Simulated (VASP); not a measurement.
# LaBiS2O: the band gap up a ladder of functionals, part 2 of 6

Aim: the band gap of LaBiS2O at many levels of theory on one cell, with the cost of each. The start is a computed cell from the Materials Project.

VASP 6.6.1, plane waves and PAW; the level of theory is named at each step.

Still holding for the runs below: Spin-orbit coupling is off here; with elements this heavy it splits and shifts levels by tenths of an eV or more.

So far, least gap on mesh and path (eV): step 2 (bands, level LDA, k 4×4×1) 0.811.

## 3. Bands with PBEsol, k 4×4×1

This step: PBEsol; plane waves and PAW (La, Bi_d, S, O) (VASP 6.6.1).

PBEsol restores the gradient expansion of exchange and is tuned for the cells of solids.

Input file INCAR:

```
SYSTEM = LaBiS2O
PREC = Accurate
ENCUT = 520
EDIFF = 1E-06
NELM = 100
ISMEAR = 0
SIGMA = 0.02
LREAL = .FALSE.
ALGO = Normal
GGA = PS
NBANDS = 68
LASPH = .TRUE.
LORBIT = 11
LWAVE = .FALSE.
LCHARG = .FALSE.
KPAR = 2
NCORE = 4
```

Input file POSCAR:

```
LaBiS2O
1.0
    4.0554970000      0.0000000000      0.0000000000
    0.0000000000      4.0554970000      0.0000000000
    0.0000000000      0.0000000000     14.1732650000
La Bi S O
2 2 4 2
Direct
    0.5000000000      0.0000000000      0.5877420000
    0.0000000000      0.5000000000      0.4122580000
    0.0000000000      0.5000000000      0.8677750000
    0.5000000000      0.0000000000      0.1322250000
    0.5000000000      0.0000000000      0.8900200000
    0.0000000000      0.5000000000      0.1099800000
    0.0000000000      0.5000000000      0.6902010000
    0.5000000000      0.0000000000      0.3097990000
    0.0000000000      0.0000000000      0.5000000000
    0.5000000000      0.5000000000      0.5000000000
```

Input file KPOINTS:

```
Automatic mesh
0
Gamma
4 4 1
0 0 0
```

Input file KPOINTS_OPT:

```
Line mode
12
Line-mode
Reciprocal
  0.00000000   0.00000000   0.00000000 GAMMA
  0.00000000   0.50000000   0.00000000 X

  0.00000000   0.50000000   0.00000000 X
  0.50000000   0.50000000   0.00000000 M

  0.50000000   0.50000000   0.00000000 M
  0.00000000   0.00000000   0.00000000 GAMMA

  0.00000000   0.00000000   0.00000000 GAMMA
  0.00000000   0.00000000   0.50000000 Z

  0.00000000   0.00000000   0.50000000 Z
  0.00000000   0.50000000   0.50000000 R

  0.00000000   0.50000000   0.50000000 R
  0.50000000   0.50000000   0.50000000 A

  0.50000000   0.50000000   0.50000000 A
  0.00000000   0.00000000   0.50000000 Z

  0.00000000   0.50000000   0.00000000 X
  0.00000000   0.50000000   0.50000000 R

  0.50000000   0.50000000   0.00000000 M
  0.50000000   0.50000000   0.50000000 A
```

The projector-augmented-wave data sets are La, Bi_d, S and O (PBE family, release 64).

On the command line:

```console
mpirun -np 8 vasp_std
```

The program printed:

```text
[banner, memory and clock lines left out]
running    8 mpi-ranks, on    1 nodes
 distrk:  each k-point on    4 cores,    2 groups
 distr:  one band on    4 cores,    1 groups

 POSCAR found type information on POSCAR LaBiS O
 POSCAR found :  4 types and      10 ions
 [... a notice as in an earlier step ...]

 LDA part: xc-table for (Slater+PW92), standard interpolation
 POSCAR, INCAR and KPOINTS ok, starting setup
 FFT: planning ... GRIDC
 FFT: planning ... GRID_SOFT
 FFT: planning ... GRID
 WAVECAR not read
 entering main loop
       N       E                     dE             d eps       ncg     rms          rms(c)
DAV:   1     0.108257583599E+04    0.10826E+04   -0.35206E+04   892   0.172E+03
DAV:   2     0.205863382525E+03   -0.87671E+03   -0.77318E+03   856   0.427E+02
DAV:   3    -0.371267894172E+02   -0.24299E+03   -0.22042E+03   904   0.211E+02
DAV:   4    -0.711930629924E+02   -0.34066E+02   -0.32928E+02  1192   0.761E+01
DAV:   5    -0.732912916088E+02   -0.20982E+01   -0.20827E+01  1488   0.209E+01    0.151E+01
DAV:   6    -0.652160961696E+02    0.80752E+01   -0.30273E+01  1304   0.219E+01    0.776E+00
DAV:   7    -0.652039300992E+02    0.12166E-01   -0.59643E+00  1400   0.102E+01    0.531E+00
DAV:   8    -0.651076595448E+02    0.96271E-01   -0.16872E+00  1392   0.520E+00    0.199E+00
DAV:   9    -0.650466606153E+02    0.60999E-01   -0.84232E-01  1408   0.384E+00    0.101E+00
DAV:  10    -0.650487090429E+02   -0.20484E-02   -0.13319E-01  1224   0.142E+00    0.833E-01
DAV:  11    -0.650446126186E+02    0.40964E-02   -0.36574E-02  1432   0.654E-01    0.366E-01
DAV:  12    -0.650455468659E+02   -0.93425E-03   -0.10209E-02  1392   0.433E-01    0.179E-01
DAV:  13    -0.650456375168E+02   -0.90651E-04   -0.12940E-03  1392   0.142E-01    0.147E-01
DAV:  14    -0.650455452550E+02    0.92262E-04   -0.48752E-04  1336   0.750E-02    0.847E-02
DAV:  15    -0.650455425078E+02    0.27473E-05   -0.10084E-04  1480   0.392E-02    0.558E-02
DAV:  16    -0.650455540813E+02   -0.11574E-04   -0.43818E-04  1152   0.729E-02    0.304E-02
DAV:  17    -0.650455504203E+02    0.36611E-05   -0.57541E-05  1472   0.352E-02    0.210E-02
DAV:  18    -0.650455509255E+02   -0.50518E-06   -0.42045E-06  1032   0.838E-03
   1 F= -.65045551E+02 E0= -.65045551E+02  d E =-.198290E-11
 Start KPOINTS_OPT (optional k-point list driver)
k-point batch [1-6\108]
       N       E                     dE             ncg
DAV:   1     0.353749876210E+04    0.15408E+04      864
DAV:   2    -0.180043071141E+04   -0.53379E+04      856
DAV:   3    -0.321689892118E+04   -0.14165E+04      992
DAV:   4    -0.338404095532E+04   -0.16714E+03     1260
DAV:   5    -0.339412796216E+04   -0.10087E+02     1576
DAV:   6    -0.339470299673E+04   -0.57503E+00     1496
DAV:   7    -0.339474337204E+04   -0.40375E-01     1572
DAV:   8    -0.339474641667E+04   -0.30446E-02     1476
DAV:   9    -0.339474660928E+04   -0.19260E-03     1568
DAV:  10    -0.339474662436E+04   -0.15081E-04     1464
DAV:  11    -0.339474662515E+04   -0.79249E-06     1024
[...]
k-point batch [103-108\108]
       N       E                     dE             ncg
DAV:   1     0.308693376472E+04   -0.15112E+05      872
DAV:   2    -0.203910262546E+04   -0.51260E+04      880
DAV:   3    -0.333526712702E+04   -0.12962E+04     1016
DAV:   4    -0.348258871507E+04   -0.14732E+03     1240
DAV:   5    -0.349130887378E+04   -0.87202E+01     1496
DAV:   6    -0.349180113098E+04   -0.49226E+00     1560
DAV:   7    -0.349182649475E+04   -0.25364E-01     1480
DAV:   8    -0.349182840161E+04   -0.19069E-02     1552
DAV:   9    -0.349182849804E+04   -0.96434E-04     1480
DAV:  10    -0.349182850389E+04   -0.58416E-05     1248
DAV:  11    -0.349182850416E+04   -0.27145E-06      928
```

Run time: 3.1 min. Hardware: 8 MPI ranks of Intel Xeon Platinum 8375C at 2.90GHz (Ice Lake), shared host; peak memory 1.9 GiB.

From OUTCAR (step 3):

```text
 Found      6 irreducible k-points:

   NELECT =      88.0000    total number of electrons

 E-fermi :   5.0322

 k-point     1 :       0.0000    0.0000    0.0000
  band No.  band energies     occupation
    ...
     40       4.3113      2.00000
     41       4.5419      2.00000
     42       4.5419      2.00000
     43       4.9140      2.00000
     44       4.9140      2.00000
     45       8.3738      0.00000
     46       8.6365      0.00000
     47       8.6831      0.00000
     48       8.9148      0.00000
     49       9.3445      0.00000
    ...

 k-point     2 :       0.2500    0.0000    0.0000
  band No.  band energies     occupation
    ...
     40       3.8861      2.00000
     41       4.3579      2.00000
     42       4.3994      2.00000
     43       4.6251      2.00000
     44       4.7150      2.00000
     45       7.3616      0.00000
     46       7.8454      0.00000
     47       7.8466      0.00000
     48       8.1143      0.00000
     49       8.3197      0.00000
    ...

  Total       -4.3249906     -4.3249906     -4.1454884      0.0000000      0.0000000      0.0000000
  in kB      -29.7260819    -29.7260819    -28.4923460      0.0000000      0.0000000      0.0000000
  external PRESSURE =     -29.3148366 kB  Pullay stress =       0.0000000 kB

 POSITION                                       TOTAL-FORCE (eV/Angst)
 -----------------------------------------------------------------------------------
      2.02775      0.00000      8.33022         0.000000      0.000000     -0.186889
      0.00000      2.02775      5.84304        -0.000000     -0.000000      0.186889
      0.00000      2.02775     12.29921        -0.000000     -0.000000     -0.116777
      2.02775      0.00000      1.87406         0.000000      0.000000      0.116777
      2.02775      0.00000     12.61449         0.000000      0.000000      0.109786
      0.00000      2.02775      1.55878         0.000000      0.000000     -0.109786
      0.00000      2.02775      9.78240         0.000000      0.000000      0.038778
      2.02775      0.00000      4.39086         0.000000      0.000000     -0.038778
      0.00000      0.00000      7.08663         0.000000      0.000000      0.000000
      2.02775      2.02775      7.08663         0.000000     -0.000000      0.000000
 -----------------------------------------------------------------------------------
    total drift:                                0.000000     -0.000000      0.000000

  FREE ENERGIE OF THE ION-ELECTRON SYSTEM (eV)
  ---------------------------------------------------
  free  energy   TOTEN  =       -65.0455509255 eV

  energy  without entropy=      -65.0455509255  energy(sigma->0) =      -65.04555093

 total charge
# of ion       s       p       d       f       tot
--------------------------------------------------
    1        2.033   5.665   0.636   0.231   8.565
    2        2.033   5.665   0.636   0.231   8.565
    3        1.605   1.027   9.970   0.000  12.602
    4        1.605   1.027   9.970   0.000  12.602
    5        1.346   2.298   0.000   0.000   3.643
    6        1.346   2.298   0.000   0.000   3.643
    7        1.332   2.369   0.000   0.000   3.701
    8        1.332   2.369   0.000   0.000   3.701
    9        1.564   3.442   0.000   0.000   5.007
   10        1.564   3.442   0.000   0.000   5.007
--------------------------------------------------
tot         15.760  29.603  21.212   0.462  67.036

[... 9 parts as in an earlier step ...]

[... 5 further parts left out ...]
```

The PAW data sets were made with PBE, which is usual practice but a small mismatch for other functionals. At this level the cell is under a tension of 2.9 GPa, so at these settings it is away from equilibrium.

Numbers from this step:

| Property | Result |
| --- | --- |
| SCF cycles | 18 |
| free energy (TOTEN) | -65.0456 eV |
| Fermi energy | 5.032 eV |
| pressure | -2.931 GPa |
| least gap on mesh and path | 0.8509 eV |
| least direct gap on mesh and path | 0.8524 eV |
| least direct gap at k | 0, 0.5, 0 |

Electronic bands along the path, in eV, zero at the valence-band top; v1 is the highest filled band, c1 the lowest empty one:

| point | v4 | v3 | v2 | v1 | c1 | c2 | c3 | c4 |
| --- | --- | --- | --- | --- | --- | --- | --- | --- |
| Γ | -0.40 | -0.40 | -0.03 | -0.03 | 3.43 | 3.69 | 3.74 | 3.97 |
| 0.45 of the way | -0.56 | -0.54 | -0.30 | -0.19 | 2.63 | 3.12 | 3.12 | 3.39 |
| X | -0.68 | -0.68 | 0.00 | 0.00 | 0.85 | 0.85 | 1.48 | 1.48 |
| 0.45 of the way | -0.97 | -0.97 | -0.67 | -0.67 | 2.91 | 2.91 | 3.34 | 3.34 |
| M | -1.13 | -1.13 | -0.79 | -0.79 | 3.68 | 3.68 | 4.31 | 4.31 |
| 0.45 of the way | -0.94 | -0.57 | -0.53 | -0.33 | 1.95 | 2.18 | 3.41 | 3.64 |
| Γ | -0.40 | -0.40 | -0.03 | -0.03 | 3.43 | 3.69 | 3.74 | 3.97 |
| 0.55 of the way | -0.39 | -0.39 | -0.03 | -0.03 | 3.44 | 3.59 | 3.66 | 3.95 |
| Z | -0.38 | -0.35 | -0.04 | -0.04 | 3.44 | 3.52 | 3.58 | 3.94 |
| 0.55 of the way | -0.60 | -0.58 | -0.56 | -0.26 | 2.31 | 2.65 | 2.66 | 2.98 |
| R | -0.70 | -0.70 | -0.01 | -0.01 | 0.86 | 0.86 | 1.48 | 1.48 |
| 0.45 of the way | -0.87 | -0.87 | -0.65 | -0.65 | 2.84 | 2.84 | 3.35 | 3.35 |
| A | -1.13 | -1.13 | -0.88 | -0.88 | 3.63 | 3.63 | 4.38 | 4.38 |
| 0.45 of the way | -0.70 | -0.59 | -0.59 | -0.58 | 1.94 | 2.22 | 3.43 | 3.51 |
| Z | -0.38 | -0.35 | -0.04 | -0.04 | 3.44 | 3.52 | 3.58 | 3.94 |
| jump to X | -0.68 | -0.68 | 0.00 | 0.00 | 0.85 | 0.85 | 1.48 | 1.48 |
| 0.55 of the way | -0.69 | -0.69 | -0.01 | -0.01 | 0.85 | 0.85 | 1.48 | 1.48 |
| R | -0.70 | -0.70 | -0.01 | -0.01 | 0.86 | 0.86 | 1.48 | 1.48 |
| jump to M | -1.13 | -1.13 | -0.79 | -0.79 | 3.68 | 3.68 | 4.31 | 4.31 |
| 0.55 of the way | -1.13 | -1.13 | -0.84 | -0.84 | 3.65 | 3.65 | 4.34 | 4.34 |
| A | -1.13 | -1.13 | -0.88 | -0.88 | 3.63 | 3.63 | 4.38 | 4.38 |

Of the projections kept (La, Bi, S, O), the largest for each band there; the rest of the weight can lie on other orbitals:

| point | v4 | v3 | v2 | v1 | c1 | c2 | c3 | c4 |
| --- | --- | --- | --- | --- | --- | --- | --- | --- |
| Γ | S 0.89 | S 0.89 | S 0.64 | S 0.64 | La 0.97 | Bi 0.48 | La 0.43 | La 0.95 |
| X | S 0.65 | S 0.65 | S 0.67 | S 0.67 | Bi 0.65 | Bi 0.65 | Bi 0.86 | Bi 0.86 |
| M | O 0.81 | O 0.81 | S 0.76 | S 0.76 | Bi 0.47 | Bi 0.47 | La 0.84 | La 0.84 |
| Γ | S 0.89 | S 0.89 | S 0.64 | S 0.64 | La 0.97 | Bi 0.48 | La 0.43 | La 0.95 |
| Z | S 0.90 | S 0.64 | S 0.63 | S 0.63 | La 0.97 | Bi 0.54 | La 0.37 | La 0.93 |
| R | S 0.61 | S 0.61 | S 0.67 | S 0.67 | Bi 0.66 | Bi 0.66 | Bi 0.86 | Bi 0.86 |

Force by atom:

| atom | x (eV/Å) | y (eV/Å) | z (eV/Å) | size |
| --- | --- | --- | --- | --- |
| La1 | 0.000 | 0.000 | -0.187 | 0.187 |
| La2 | 0.000 | 0.000 | 0.187 | 0.187 |
| Bi3 | 0.000 | 0.000 | -0.117 | 0.117 |
| Bi4 | 0.000 | 0.000 | 0.117 | 0.117 |
| S5 | 0.000 | 0.000 | 0.110 | 0.110 |
| S6 | 0.000 | 0.000 | -0.110 | 0.110 |
| S7 | 0.000 | 0.000 | 0.039 | 0.039 |
| S8 | 0.000 | 0.000 | -0.039 | 0.039 |
| O9 | 0.000 | 0.000 | 0.000 | 0.000 |
| O10 | 0.000 | 0.000 | 0.000 | 0.000 |

The gap is 0.85 eV, indirect. The direct gap lies only 0.002 eV higher. Against LDA that is +0.04 eV; the cost is about the same.

## 4. Bands with r2SCAN, k 4×4×1

This step: r2SCAN; plane waves and PAW (La, Bi_d, S, O) (VASP 6.6.1).

r2SCAN adds the kinetic-energy density, costs more than a GGA and is run with LASPH.

Changes to INCAR since step 3:

```diff
@@ -9,5 +9,5 @@
 ALGO = Normal
-GGA = PS
+METAGGA = R2SCAN
+LASPH = .TRUE.
 NBANDS = 68
-LASPH = .TRUE.
 LORBIT = 11
```

POSCAR is that of step 3.

KPOINTS is that of step 3.

KPOINTS_OPT is that of step 3.

On the command line:

```console
mpirun -np 8 vasp_std
```

The program printed:

```text
[banner, memory and clock lines left out]
running    8 mpi-ranks, on    1 nodes
[...]
[... a notice as in an earlier step ...]

 LDA part: xc-table for (None), standard interpolation
 POSCAR, INCAR and KPOINTS ok, starting setup
[...]
entering main loop
       N       E                     dE             d eps       ncg     rms          rms(c)
DAV:   1     0.932720623395E+03    0.93272E+03   -0.35970E+04   872   0.175E+03
DAV:   2     0.200255857071E+02   -0.91270E+03   -0.79797E+03   848   0.431E+02
DAV:   3    -0.239111477984E+03   -0.25914E+03   -0.23911E+03  1008   0.218E+02
DAV:   4    -0.269675404736E+03   -0.30564E+02   -0.29799E+02  1180   0.757E+01
[...]
DAV:  16    -0.240025565486E+03    0.10073E-03   -0.51325E-04  1360   0.109E-01    0.500E-02
DAV:  17    -0.240025564382E+03    0.11033E-05   -0.52791E-05  1240   0.278E-02    0.527E-02
DAV:  18    -0.240025563638E+03    0.74454E-06   -0.20862E-06   848   0.743E-03
   1 F= -.24002556E+03 E0= -.24002556E+03  d E =-.768880E-41
 Start KPOINTS_OPT (optional k-point list driver)
k-point batch [1-6\108]
       N       E                     dE             ncg
DAV:   1     0.363078584507E+04    0.16341E+04      856
DAV:   2    -0.197773856372E+04   -0.56085E+04      832
DAV:   3    -0.347635223691E+04   -0.14986E+04      988
DAV:   4    -0.364986907549E+04   -0.17352E+03     1276
[...]
DAV:  10    -0.366046335121E+04   -0.15640E-04     1448
DAV:  11    -0.366046335228E+04   -0.10701E-05     1080
DAV:  12    -0.366046335236E+04   -0.81157E-07      848
[...]
k-point batch [103-108\108]
       N       E                     dE             ncg
DAV:   1     0.316606342964E+04   -0.15033E+05      860
DAV:   2    -0.220303529139E+04   -0.53691E+04      856
DAV:   3    -0.359794105366E+04   -0.13949E+04     1028
DAV:   4    -0.375021561621E+04   -0.15227E+03     1264
[...]
DAV:   9    -0.375857331942E+04   -0.72377E-04     1448
DAV:  10    -0.375857332389E+04   -0.44730E-05     1152
DAV:  11    -0.375857332409E+04   -0.19984E-06      920
```

Elapsed: 7.6 min, on 8 MPI ranks; peak memory 1.8 GiB.

OUTCAR, selected parts (step 4):

```text
  Total       -0.8267418     -0.8267418     -1.7158791      0.0000000      0.0000000      0.0000000
  in kB       -5.6822773     -5.6822773    -11.7934043      0.0000000      0.0000000      0.0000000
  external PRESSURE =      -7.7193196 kB  Pullay stress =       0.0000000 kB

 POSITION                                       TOTAL-FORCE (eV/Angst)
 -----------------------------------------------------------------------------------
      2.02775      0.00000      8.33022         0.000000     -0.000000     -0.003890
      0.00000      2.02775      5.84304         0.000000      0.000000      0.003890
      0.00000      2.02775     12.29921         0.000000     -0.000000     -0.225576
      2.02775      0.00000      1.87406        -0.000000     -0.000000      0.225576
      2.02775      0.00000     12.61449        -0.000000     -0.000000      0.050798
      0.00000      2.02775      1.55878         0.000000     -0.000000     -0.050798
      0.00000      2.02775      9.78240         0.000000      0.000000      0.250005
      2.02775      0.00000      4.39086         0.000000     -0.000000     -0.250005
      0.00000      0.00000      7.08663         0.000000     -0.000000      0.000000
      2.02775      2.02775      7.08663         0.000000      0.000000      0.000000
 -----------------------------------------------------------------------------------
    total drift:                                0.000000     -0.000000      0.000000

  FREE ENERGIE OF THE ION-ELECTRON SYSTEM (eV)
  ---------------------------------------------------
  free  energy   TOTEN  =      -240.0255636379 eV

  energy  without entropy=     -240.0255636379  energy(sigma->0) =     -240.02556364

[... 2 parts as in an earlier step ...]

[... 1 further part left out ...]
[key lines of the parts left out:]
E-fermi :   5.0970
```

The electronic bands at the labelled points (eV, zero at the valence-band top; v1 is the highest filled band, c1 the lowest empty one):

| point | v4 | v3 | v2 | v1 | c1 | c2 | c3 | c4 |
| --- | --- | --- | --- | --- | --- | --- | --- | --- |
| Γ | -0.51 | -0.51 | -0.12 | -0.12 | 3.94 | 4.04 | 4.13 | 4.47 |
| 0.45 of the way | -0.67 | -0.65 | -0.37 | -0.29 | 2.96 | 3.37 | 3.45 | 3.65 |
| X | -0.78 | -0.78 | 0.00 | 0.00 | 1.13 | 1.13 | 1.66 | 1.66 |
| 0.45 of the way | -1.08 | -1.08 | -0.77 | -0.77 | 3.24 | 3.24 | 3.67 | 3.67 |
| M | -1.18 | -1.18 | -0.91 | -0.91 | 4.08 | 4.08 | 4.80 | 4.80 |
| 0.45 of the way | -1.04 | -0.64 | -0.61 | -0.43 | 2.20 | 2.43 | 3.78 | 4.00 |
| Γ | -0.51 | -0.51 | -0.12 | -0.12 | 3.94 | 4.04 | 4.13 | 4.47 |
| 0.55 of the way | -0.50 | -0.50 | -0.13 | -0.13 | 3.94 | 3.97 | 4.05 | 4.45 |
| Z | -0.50 | -0.45 | -0.13 | -0.13 | 3.92 | 3.95 | 3.99 | 4.43 |
| 0.55 of the way | -0.71 | -0.69 | -0.62 | -0.36 | 2.61 | 2.89 | 2.97 | 3.21 |
| R | -0.79 | -0.79 | -0.01 | -0.01 | 1.14 | 1.14 | 1.66 | 1.66 |
| 0.45 of the way | -0.96 | -0.96 | -0.75 | -0.75 | 3.18 | 3.18 | 3.68 | 3.68 |
| A | -1.18 | -1.18 | -1.00 | -1.00 | 4.03 | 4.03 | 4.87 | 4.87 |
| 0.45 of the way | -0.80 | -0.67 | -0.65 | -0.65 | 2.18 | 2.46 | 3.80 | 3.87 |
| Z | -0.50 | -0.45 | -0.13 | -0.13 | 3.92 | 3.95 | 3.99 | 4.43 |
| jump to X | -0.78 | -0.78 | 0.00 | 0.00 | 1.13 | 1.13 | 1.66 | 1.66 |
| 0.55 of the way | -0.79 | -0.79 | -0.01 | -0.01 | 1.14 | 1.14 | 1.66 | 1.66 |
| R | -0.79 | -0.79 | -0.01 | -0.01 | 1.14 | 1.14 | 1.66 | 1.66 |
| jump to M | -1.18 | -1.18 | -0.91 | -0.91 | 4.08 | 4.08 | 4.80 | 4.80 |
| 0.55 of the way | -1.18 | -1.18 | -0.96 | -0.96 | 4.05 | 4.05 | 4.83 | 4.83 |
| A | -1.18 | -1.18 | -1.00 | -1.00 | 4.03 | 4.03 | 4.87 | 4.87 |

Of the projections kept (La, Bi, S, O), the largest for each band there; the rest of the weight can lie on other orbitals:

| point | v4 | v3 | v2 | v1 | c1 | c2 | c3 | c4 |
| --- | --- | --- | --- | --- | --- | --- | --- | --- |
| Γ | S 0.90 | S 0.90 | S 0.62 | S 0.62 | La 0.97 | Bi 0.51 | La 0.40 | La 0.95 |
| X | S 0.60 | S 0.60 | S 0.67 | S 0.67 | Bi 0.69 | Bi 0.69 | Bi 0.88 | Bi 0.88 |
| M | O 0.82 | O 0.82 | S 0.75 | S 0.75 | Bi 0.50 | Bi 0.50 | La 0.72 | La 0.72 |
| Γ | S 0.90 | S 0.90 | S 0.62 | S 0.62 | La 0.97 | Bi 0.51 | La 0.40 | La 0.95 |
| Z | S 0.90 | S 0.64 | S 0.61 | S 0.61 | Bi 0.57 | La 0.97 | Bi 0.37 | La 0.93 |
| R | S 0.56 | S 0.56 | S 0.68 | S 0.68 | Bi 0.69 | Bi 0.69 | Bi 0.88 | Bi 0.88 |

The gap is 1.13 eV, direct at X. Against LDA that is +0.32 eV; this run took 2.3 times the core time.

[end of part 2 of 6]

[Lines on the potential files, build, host, timing and source positions are cut from VASP's logs without a mark.]

[Logs are printed without paths, hosts, clocks, repeated set-up lines and the standing remarks that a program may print on its own settings, such as how far it seeks lower states.]

[Hosts, paths, dates, database ids (printed as entryN), source tags and the programs' standing remarks are cut or masked in the printed files.]

[A measured line is paired with the nearest computed mode of its activity, which favours agreement.]

[In band tables of VASP the shares of atoms and orbitals are scaled to a sum of 1 inside the atoms' spheres.]
